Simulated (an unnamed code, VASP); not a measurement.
# BiTeBr in two plane-wave programs

Wanted: the spread between two codes on one cell, functional and k mesh. The cell is taken from a series of VASP runs on this material, whose earlier steps may have relaxed, scaled or displaced it; both programs get it as it stands.

Method: plane waves, with VASP 6.6.1 beside it; relaxation of cell and atoms at PBEsol and relaxation of cell and atoms at PBEsol with D3(BJ), in the unnamed code.

## Step 1: The structure

The structure is trigonal, space group P3m1 (No. 156). Conventional cell: a = 4.264 Å, b = 4.264 Å, c = 6.531 Å, α = 90.00°, β = 90.00°, γ = 120.00°. Bi has 3 Te at 3.02 Å and 3 Br at 3.09 Å nearest. Nearest to Te lie 3 Bi at 3.02 Å. Br has 3 Bi at 3.09 Å nearest. Farther neighbours and most contacts between anions are not listed.

## Step 2: VASP: relaxation of cell and atoms, PBEsol

The relaxed volume is the usual yardstick between codes: its relative difference is about their pressure difference at one cell divided by the bulk modulus.

Lines of VASP's logs that name or quote its potential files are left out.

Contents of INCAR:

```
SYSTEM = BiTeBr
PREC = Accurate
ENCUT = 450
EDIFF = 1E-06
NELM = 100
ISMEAR = 0
SIGMA = 0.03
LREAL = .FALSE.
ALGO = Normal
GGA = PS
NBANDS = 20
LORBIT = 11
LWAVE = .FALSE.
LCHARG = .FALSE.
KPAR = 2
IBRION = 2
NSW = 50
ISIF = 3
EDIFFG = -0.004
```

Contents of POSCAR:

```
BiTeBr
1.0
    4.2635864437      0.0000000000      0.0000000000
   -2.1317932219      3.6923741715      0.0000000000
    0.0000000000      0.0000000000      6.5314967085
Bi Te Br
1 1 1
Direct
    0.0000000000      0.0000000000      0.0060084374
    0.3333333333      0.6666666667      0.2727260958
    0.6666666667      0.3333333333      0.7212654668
```

Contents of KPOINTS:

```
Automatic mesh
0
Gamma
6 6 4
0 0 0
```

PAW data sets: Bi_d, Te and Br (PBE family, release 64).

On the command line:

```
$ mpirun -np 2 vasp_std
```

Numbers of over 12 decimals in the logs are rounded to 6 here.

The program printed:

```text
[banner, memory and clock lines left out]
running    2 mpi-ranks, on    1 nodes
 distrk:  each k-point on    1 cores,    2 groups
 distr:  one band on    1 cores,    1 groups

 POSCAR found type information on POSCAR BiTeBr
 POSCAR found :  3 types and       3 ions
|                                                                             |
|               ----> ADVICE to this user running VASP <----                  |
|                                                                             |
|     You enforced a specific xc type in the INCAR file but a different       |
|     [... a line on the potential file left out ...]
|     I HOPE YOU KNOW WHAT YOU ARE DOING!                                     |
|                                                                             |

 LDA part: xc-table for (Slater+PW92), standard interpolation
 POSCAR, INCAR and KPOINTS ok, starting setup
 FFT: planning ... GRIDC
 FFT: planning ... GRID_SOFT
 FFT: planning ... GRID
 WAVECAR not read
 entering main loop
       N       E                     dE             d eps       ncg     rms          rms(c)
DAV:   1     0.218204138240E+03    0.21820E+03   -0.12042E+04   968   0.119E+03
DAV:   2     0.803103774609E+01   -0.21017E+03   -0.20329E+03  1112   0.308E+02
DAV:   3    -0.108259739531E+02   -0.18857E+02   -0.18664E+02  1192   0.103E+02
DAV:   4    -0.113347497139E+02   -0.50878E+00   -0.50812E+00  1104   0.199E+01
DAV:   5    -0.113554275719E+02   -0.20678E-01   -0.20677E-01  1404   0.384E+00    0.558E+00
DAV:   6    -0.110889605292E+02    0.26647E+00   -0.82266E-01  1136   0.532E+00    0.381E+00
DAV:   7    -0.110858785248E+02    0.30820E-02   -0.20688E-01  1152   0.212E+00    0.129E+00
DAV:   8    -0.110847758668E+02    0.11027E-02   -0.15745E-02  1096   0.874E-01    0.469E-01
DAV:   9    -0.110850801530E+02   -0.30429E-03   -0.27914E-03  1116   0.362E-01    0.999E-02
DAV:  10    -0.110850763849E+02    0.37681E-05   -0.19037E-04  1304   0.815E-02    0.569E-02
DAV:  11    -0.110851017336E+02   -0.25349E-04   -0.69657E-05  1092   0.424E-02    0.187E-02
DAV:  12    -0.110851012306E+02    0.50305E-06   -0.48915E-06  1108   0.145E-02
   1 F= -.11085101E+02 E0= -.11085101E+02  d E =-.110851E+02
[... from here on, the cycles between the ionic steps are left out ...]
   2 F= -.11085105E+02 E0= -.11085105E+02  d E =-.394236E-05
   3 F= -.11085106E+02 E0= -.11085106E+02  d E =-.431237E-05
   4 F= -.11085109E+02 E0= -.11085109E+02  d E =-.393087E-05
  10 F= -.11085110E+02 E0= -.11085110E+02  d E =-.473681E-05
  11 F= -.11085113E+02 E0= -.11085113E+02  d E =-.236813E-05
  12 F= -.11085104E+02 E0= -.11085104E+02  d E =0.619196E-05
  13 F= -.11085109E+02 E0= -.11085109E+02  d E =0.113275E-05
  14 F= -.11085112E+02 E0= -.11085112E+02  d E =-.200083E-05
  15 F= -.11085113E+02 E0= -.11085113E+02  d E =-.284432E-05
  16 F= -.11085113E+02 E0= -.11085113E+02  d E =-.299597E-05
  17 F= -.11085120E+02 E0= -.11085120E+02  d E =-.704459E-05
  18 F= -.11085103E+02 E0= -.11085103E+02  d E =0.106369E-04
  19 F= -.11085111E+02 E0= -.11085111E+02  d E =0.264232E-05
  20 F= -.11085118E+02 E0= -.11085118E+02  d E =-.436088E-05
  21 F= -.11085119E+02 E0= -.11085119E+02  d E =-.561806E-05
  22 F= -.11085119E+02 E0= -.11085119E+02  d E =-.598014E-05
  23 F= -.11085119E+02 E0= -.11085119E+02  d E =-.613909E-05
  24 F= -.11085119E+02 E0= -.11085119E+02  d E =-.620905E-05
 curvature:  -0.03 expect dE=-0.346E-06 dE for cont linesearch -0.589E-07
 ZBRENT: accuracy reached
 trial: gam= 0.00000 g(F)=  0.216E-05 g(S)=  0.829E-05 ort =-0.788E-05 (trialstep = 0.612E+00)
 search vector abs. value=  0.104E-04
 bond charge predicted
       N       E                     dE             d eps       ncg     rms          rms(c)
DAV:   1    -0.110851433039E+02   -0.23782E-04   -0.81549E-04  1268   0.296E-01    0.260E-02
DAV:   2    -0.110851260920E+02    0.17212E-04   -0.45696E-05  1260   0.751E-02    0.112E-02
DAV:   3    -0.110851222339E+02    0.38581E-05   -0.16885E-05  1160   0.448E-02    0.329E-03
DAV:   4    -0.110851224142E+02   -0.18033E-06   -0.62841E-07   504   0.659E-03
  25 F= -.11085122E+02 E0= -.11085122E+02  d E =-.292946E-05
 trial-energy change:   -0.000003  1 .order   -0.000005   -0.000006   -0.000003
 step:   1.3327(harm=  1.3327)  dis= 0.00034  next Energy=   -11.085126 (dE=-0.696E-05)
 reached required accuracy - stopping structural energy minimisation
```

From OUTCAR (step 2):

```text
ion  position               nearest neighbor table
   1  0.000  0.000  0.006-   2 3.02   2 3.02   2 3.02   3 3.09   3 3.09   3 3.09
   2  0.333  0.667  0.273-   1 3.02   1 3.02   1 3.02
   3  0.667  0.333  0.721-   1 3.09   1 3.09   1 3.09

  LATTYP: Found a hexagonal cell.
 ALAT       =     4.2635864437
 C/A-ratio  =     1.5319254798

 Subroutine GETGRP returns: Found  6 space group operations
 (whereof  6 operations were pure point group operations)

The static configuration has the point symmetry C_3v.

 Found     24 irreducible k-points:

   k-points           NKPTS =     24   k-points in BZ     NKDIM =     24   number of bands    NBANDS=     20

   dimension x,y,z NGX =    30 NGY =   30 NGZ =   48
   dimension x,y,z NGXF=    60 NGYF=   60 NGZF=   96

   ENCUT  =  450.0 eV  33.07 Ry    5.75 a.u.   7.37  7.37 11.30*2*pi/ulx,y,z

   NELECT =      28.0000    total number of electrons

 k-points in reciprocal lattice and weights: Automatic mesh
   0.00000000  0.00000000  0.00000000       0.007
   0.16666667 -0.00000000  0.00000000       0.042
   0.33333333  0.00000000  0.00000000       0.042
   0.50000000  0.00000000  0.00000000       0.021
   0.16666667  0.16666667  0.00000000       0.042
   0.33333333  0.16666667  0.00000000       0.083
   0.33333333  0.33333333  0.00000000       0.014
   0.00000000  0.00000000  0.25000000       0.014
   0.16666667 -0.00000000  0.25000000       0.042
[...]
0.33333333  0.16666667  0.50000000       0.083
   0.33333333  0.33333333  0.50000000       0.014

 average (electrostatic) potential at core
       1-106.8253       2 -89.8174       3 -61.4355

 E-fermi :   3.8113

 k-point     1 :       0.0000    0.0000    0.0000
  band No.  band energies     occupation
    ...
     10       1.7036      2.00000
     11       1.7036      2.00000
     12       2.8000      2.00000
     13       2.9971      2.00000
     14       2.9971      2.00000
     15       5.2594      0.00000
     16       6.0513      0.00000
     17       6.0513      0.00000
     18      10.0028      0.00000
     19      10.6999      0.00000
    ...

 k-point     2 :       0.1667   -0.0000    0.0000
  band No.  band energies     occupation
    ...
     10       1.2454      2.00000
     11       1.4021      2.00000
     12       2.7944      2.00000
     13       2.9178      2.00000
     14       3.3077      2.00000
     15       5.4207      0.00000
     16       6.2400      0.00000
     17       6.2957      0.00000
     18       9.5300      0.00000
     19      10.5200      0.00000
    ...

 k-point     3 :       0.3333    0.0000    0.0000
  band No.  band energies     occupation
    ...
     10       0.4510      2.00000
     11       0.9213      2.00000
     12       2.0210      2.00000
     13       2.7525      2.00000
     14       3.1691      2.00000
     15       5.4663      0.00000
     16       6.5156      0.00000
     17       7.2192      0.00000
     18       8.5432      0.00000
     19      11.1048      0.00000
    ...

  Total       -0.0102690     -0.0102690      0.0100420      0.0000000     -0.0000000      0.0000000
  in kB       -0.1598274     -0.1598274      0.1562936      0.0000000     -0.0000000      0.0000000
  external PRESSURE =      -0.0544537 kB  Pullay stress =       0.0000000 kB

  energy-cutoff  :      450.00
  volume of cell :      102.94
      direct lattice vectors                 reciprocal lattice vectors
     4.265577696 -0.000000000 -0.000000000     0.234434834  0.135351015  0.000000000
    -2.132788848  3.694098647  0.000000000     0.000000000  0.270702029 -0.000000000
    -0.000000000  0.000000000  6.532840324     0.000000000 -0.000000000  0.153072775

 POSITION                                       TOTAL-FORCE (eV/Angst)
 -----------------------------------------------------------------------------------
     -0.00000      0.00000      0.03858        -0.000000      0.000000      0.000412
     -0.00000      2.46273      1.77888        -0.000000      0.000000      0.000664
      2.13279      1.23137      4.71538         0.000000     -0.000000     -0.001076
 -----------------------------------------------------------------------------------
    total drift:                               -0.000000     -0.000000     -0.001778

  FREE ENERGIE OF THE ION-ELECTRON SYSTEM (eV)
  ---------------------------------------------------
  free  energy   TOTEN  =       -11.0851224142 eV

  energy  without entropy=      -11.0851224142  energy(sigma->0) =      -11.08512241

 reached required accuracy - stopping structural energy minimisation

 total charge
# of ion       s       p       d       tot
------------------------------------------
    1        1.612   1.082   9.954  12.648
    2        1.403   1.922   0.023   3.348
    3        1.614   3.184   0.013   4.811
--------------------------------------------------
tot          4.629   6.187   9.990  20.806

[... 3 further parts left out ...]
```

CONTCAR:

```
BiTeBr
   1.00000000000000
     4.2655776960221745   -0.0000000000000269   -0.0000000000000001
    -2.1327888480611343    3.6940986465963959    0.0000000000000000
    -0.0000000000000001    0.0000000000000001    6.5328403237732617
  Bi              Te              Br
     1     1     1
Direct
     0.0000000000000000    0.0000000000000000    0.0059048712716511
     0.3333333332999970    0.6666666667000030    0.2722987857423496
     0.6666666667000030    0.3333333332999970    0.7217963429859995
```

## Step 3: unnamed code: relaxation of cell and atoms, PBEsol

The unnamed code runs on its default PAW (the set named soft_2) files.

The same cell, functional, mesh and smearing now go to the unnamed code, which takes its cutoff from its data sets.

Contents of input.yaml:

```yaml
crystal:
  lattice:
    - [4.2635864437, 0.0, 0.0]
    - [-2.1317932219, 3.6923741715, 0.0]
    - [0.0, 0.0, 6.5314967085]
  atoms:
    - { symbol: Bi, position: [0.0, 0.0, 0.0060084374] }
    - { symbol: Te, position: [0.3333333333, 0.6666666667, 0.2727260958] }
    - { symbol: Br, position: [0.6666666667, 0.3333333333, 0.7212654668] }
hamiltonian:
  xc: pbesol
  pseudopotentials: { kind: paw }
kpoints:
  mp_grid: { grid: [6, 6, 4] }
scf:
  occupations: { method: gaussian, width: 0.03 }
relax:
  f_tol: 0.01
  max_steps: 60
  cell: { stress_tol: 0.05 }
output:
  forces: true
  stress: true
```

On the command line:

```
$ dft run input.yaml --threads 4 --pin off --max-ram 9216MiB --backend cpu --events-out ev --progress --plain --runs-dir out
```

The program printed:

```text
Engine: dft, aarch64-unknown-linux-gnu
Pseudopotentials: kind: paw
Pseudopotential: Bi, paw, valence charge 15, recommended cutoff 420 eV (normal), Bi.paw
Pseudopotential: Te, paw, valence charge 16, recommended cutoff 420 eV (normal), Te.paw
Pseudopotential: Br, paw, valence charge 7, recommended cutoff 420 eV (normal), Br.paw
Functional definition: PBEsol
  exchange = pbesol_x
  correlation = pbesol_c
Crystal: 3 atoms, lattice volume = 102.824 Å³
Basis set: ecut = 420 eV, 1971 PW (Γ), exchange–correlation on 60×60×90 points (8 copies of the dense FFT grid, shifted against one another)
Bands: 23, of which v1, the nominal top of the filled ones, is band 19 counted from 1 (18 counted from 0)
Symmetry: 6 space group operations
Space group: P3m1 (ITA 156), of the structure as read, at distance tolerance 4.7e-5 Å
k-points: 24 of 144 (time reversal used)
Non-local potential: Bi, projectors of the file, l = 0: 2, l = 1: 2, l = 2: 2, l = 3: 2
Non-local potential: Te, projectors of the file, l = 0: 2, l = 1: 2, l = 2: 2, l = 3: 2
Non-local potential: Br, projectors of the file, l = 0: 2, l = 1: 2, l = 2: 2
PAW form: soft (Blöchl's): semilocal exchange-correlation on the pseudo side does not see the compensation charge
PAW frozen core: Bi, regenerated for the run's functional, and the local potential with it (the file was generated under x = pbe(κ = 0.804, μ = 0.219515), c = pbe(β = 0.066725))
PAW frozen core: Te, regenerated for the run's functional, and the local potential with it (the file was generated under x = pbe(κ = 0.804, μ = 0.219515), c = pbe(β = 0.066725))
PAW frozen core: Br, regenerated for the run's functional, and the local potential with it (the file was generated under x = pbe(κ = 0.804, μ = 0.219515), c = pbe(β = 0.066725))
PAW one-centre angular grid: Bi, 590 points (default); XC on 64 Gauss nodes
PAW one-centre angular grid: Te, 590 points (default); XC on 64 Gauss nodes
PAW one-centre angular grid: Br, 110 points (default); XC on 64 Gauss nodes
Initial density: superposition of atomic densities (neutral atoms: chi_scale 0, normalization atom), corrected by the library's trained network
Initial wavefunctions: pseudopotential atomic-orbital guess
Functional: x = pbesol(κ = 0.804, μ = 0.123457), c = pbesol(β = 0.046)
SCF iter   1: F=—  HF=-21881.402257 eV  |F-HF|=—  |Δ(HF+E_count)|=         —  Δρ=1.88e-3  dr2=6.16e-3  ethr=1.77e-3  ⟨swp⟩=7.5  Hψ=2874  notcnv=0
preconditioner: auto → Resta (q_TF=auto, 2.311 Å⁻¹)  ε∞=4.1  [insulator: Δε(μ)=1.068 eV  Ē_g=8.851 eV  σ=0.030 eV  W_gap=1.00  n_scr=22 (ndim 8)  ℏωp=15.5 eV  f_vac=0.043  D(μ)=0.00/eV (n_scr^D=0)  ε∞_Penn≈4.1]
SCF iter   2: F=—  HF=-21881.398883 eV  |F-HF|=—  |Δ(HF+E_count)|=   3.37e-3  Δρ=1.01e-3  dr2=1.03e-3  ethr=1.62e-5  ⟨swp⟩=2.1  Hψ=1163  notcnv=0
SCF iter   3: F=—  HF=-21881.398963 eV  |F-HF|=—  |Δ(HF+E_count)|=   8.01e-5  Δρ=3.34e-4  dr2=1.36e-4  ethr=2.70e-6  ⟨swp⟩=2.8  Hψ=977  notcnv=0
SCF iter   4: F=—  HF=-21881.399013 eV  |F-HF|=—  |Δ(HF+E_count)|=   5.05e-5  Δρ=1.17e-4  dr2=2.13e-5  ethr=3.57e-7  ⟨swp⟩=2.3  Hψ=690  notcnv=0
SCF iter   5: F=—  HF=-21881.399032 eV  |F-HF|=—  |Δ(HF+E_count)|=   1.91e-5  Δρ=2.35e-5  dr2=7.84e-7  ethr=5.60e-8  ⟨swp⟩=2.0  Hψ=720  notcnv=0
SCF iter   6: F=—  HF=-21881.399034 eV  |F-HF|=—  |Δ(HF+E_count)|=   1.07e-6  Δρ=1.01e-5  dr2=1.86e-7  ethr=2.63e-10  ⟨swp⟩=6.0  Hψ=2530  notcnv=0
SCF iter   7: F=-21881.399034 eV  HF=-21881.399034 eV  |F-HF|=1.73e-8  |Δ(HF+E_count)|=   1.61e-7  Δρ=2.57e-6  dr2=1.42e-8  ethr=2.63e-10  ⟨swp⟩=5.0  Hψ=2060  notcnv=0
SCF 1 converged in 7 iterations: F = -21881.399034 eV  dr2 = 1.42e-8
  greatest PAW one-centre occupation: 0.998 electrons in one spin orbital (limit 2), on the Te atom at site 1 (counted from 0), in its partial waves of l = 2
relax step   1: F+E_penalty+E_count = -21881.39903371 eV  Δ(F+E_penalty+E_count) = +0.000e0 eV  max|allowed force component| = 3.154e-2 eV/Å  Δτ_max = 0.0000 Å  P = -0.044 GPa  Ω = 102.824 Å³  (7 SCF iters, dr2 threshold 1.00e-7 eV, accepted)
[...]
relax step   2: F+E_penalty+E_count = -21881.39901936 eV  Δ(F+E_penalty+E_count) = +1.434e-5 eV  max|allowed force component| = 3.683e-2 eV/Å  Δτ_max = 0.0063 Å  P = +0.080 GPa  Ω = 102.829 Å³  energy of the carried Pulay correction = -8.239e-7 eV  (5 SCF iters, dr2 threshold 6.22e-8 eV, rejected (line search))
[...]
relax step   3: F+E_penalty+E_count = -21881.39911048 eV  Δ(F+E_penalty+E_count) = -7.677e-5 eV  max|allowed force component| = 4.357e-3 eV/Å  Δτ_max = 0.0031 Å  P = +0.009 GPa  Ω = 102.846 Å³  energy of the carried Pulay correction = -3.296e-6 eV  (8 SCF iters, accepted)
[...]
relax step   4: F+E_penalty+E_count = -21881.39911706 eV  Δ(F+E_penalty+E_count) = -6.575e-6 eV  max|allowed force component| = 4.358e-3 eV/Å  Δτ_max = 0.0000 Å  P = +0.009 GPa  Ω = 102.846 Å³  stress off target by 1.32e-2 GPa  SCF on the basis re-selected at this cell (its energy is not comparable with the rows above)  (5 SCF iters)
basis re-selected at this cell: Δ(F+E_penalty+E_count) = -6.575e-6 eV, ΔP = -0.000 GPa vs the last step (what re-selecting the basis moved, of the pressure what is left beyond the Pulay correction that the steps carried, after the strain that the cell walked since its last selection, with what the two solves' SCF thresholds leave and, on support functions, any second-order correction that the steps lacked; it is no m [...]
SCF converged after 5 iterations
Free energy (F): -21881.399117 eV
Harris-Foulkes:  -21881.399117 eV  (|F-HF|=3.64e-12)
Internal energy: -21881.399117 eV  (E = F + TS)
E sigma→0 (E₀):  -21881.399117 eV
Fermi energy:    6.950421 eV
--- Per-component energies (eV) ---
  E_band       = -438.800366
  E_kinetic    = 615.050014
  E_local      = -3591.493351  (includes V_loc(G=0)·N_el)
  E_nonlocal   = 326.257103
  E_hartree    = 1621.076604
  E_xc         = -535.206338
  E_vxc        = -352.007033  (∫ρ·V_xc dr)
  E_paw        = -17296.577677  (= ΣΔE_a)
  E_vpaw       = -678.759854  (= ΣTr[D̂ρ^β])
  E_aug_tail   = -0.000653  (compensation charges beyond the density's cutoff)
  E_ewald      = -3021.061656
  E_core_change = 0.556838  (= ΣΔE_core)
  E_smearing   = -0.000000  (= −TS)
  E_closure    = 0.000000  (closes the sum)
  Σ components = -21881.399117   (vs F -21881.399117, Δ=0.00e0)
--- Forces (eV/Å), atoms counted from 1 ---
  atom   1  Bi    -0.00000000     0.00000000     0.00006515
  atom   2  Te    -0.00000000     0.00000000    -0.00435811
  atom   3  Br     0.00000000    -0.00000000     0.00429194
  max |Σ_I F_I| component: 1.01e-6 eV/Å
--- Stress (GPa, compression-positive) ---
        0.007525      -0.000000      -0.000000
       -0.000000       0.007525       0.000000
       -0.000000       0.000000       0.013190
  P = ⅓ Tr σ = 0.0094 GPa (0.094 kbar)
--- Relaxed structure (3 steps of the walk, 2 accepted, 1 SCFs on fresh bases) ---
  F+E_penalty+E_count = -21881.39911706 eV   max|allowed force component| = 4.358e-3 eV/Å   (the final SCF, on the basis selected at the relaxed cell)
  cell:  # Å, volume = 102.8463 Å³
    - [4.264085, 2.8870816934480888e-11, 0]
    - [-2.132042, 3.692806, 0]
    - [0, 0, 6.531399]
  atoms:
    - { symbol: Bi, position: [0, 0, 0.00612858] }
    - { symbol: Te, position: [0.333333, 0.666667, 0.272245] }
    - { symbol: Br, position: [0.666667, 0.333333, 0.721627] }
```

Wall time 5.3 s (4 threads of Arm Neoverse V2, shared host); peak memory 0.4 GiB.

## Step 4: Side by side

Known differences besides the potentials themselves: both relaxations stop at a tolerance, which leaves soft axes loose, and VASP keeps its plane-wave basis; the data sets hold 38 valence electrons in the unnamed code (default PAW (the set named soft_2) files) and 28 in VASP; the cutoff is 420 eV in the unnamed code and 450 eV in VASP; the unnamed code makes its cores anew for this functional, VASP keeps those of its PBE data sets; VASP leaves aspherical gradient terms in its spheres out (LASPH is not set), the unnamed code keeps them; the unnamed code adds a Pulay correction to the stress that steers its cell, VASP none. Total energies have different zeros and are not compared.

Both answers:

```tsv
quantity	unnamed code	VASP	difference
volume (Å³)	102.85	102.94	-0.09 %
edge a after relaxation, in the typed setting (Å)	4.264	4.266	-0.04 %
edge c after relaxation, in the typed setting (Å)	6.531	6.533	-0.02 %
```

The walks stopped with 0.01 GPa left in the unnamed code and -0.01 GPa in VASP; each walk ends within a tolerance, so the volume difference is uncertain by about these residues over the bulk modulus, most in soft cells.

(Continued in part 2 of 2.)

[Lines on the potential files, build, host, timing and source positions are cut from VASP's logs without a mark.]

[Logs are printed without paths, hosts, clocks, repeated set-up lines and the standing remarks that a program may print on its own settings, such as how far it seeks lower states.]

[Hosts, paths, dates, database ids (printed as entryN), source tags and the programs' standing remarks are cut or masked in the printed files.]
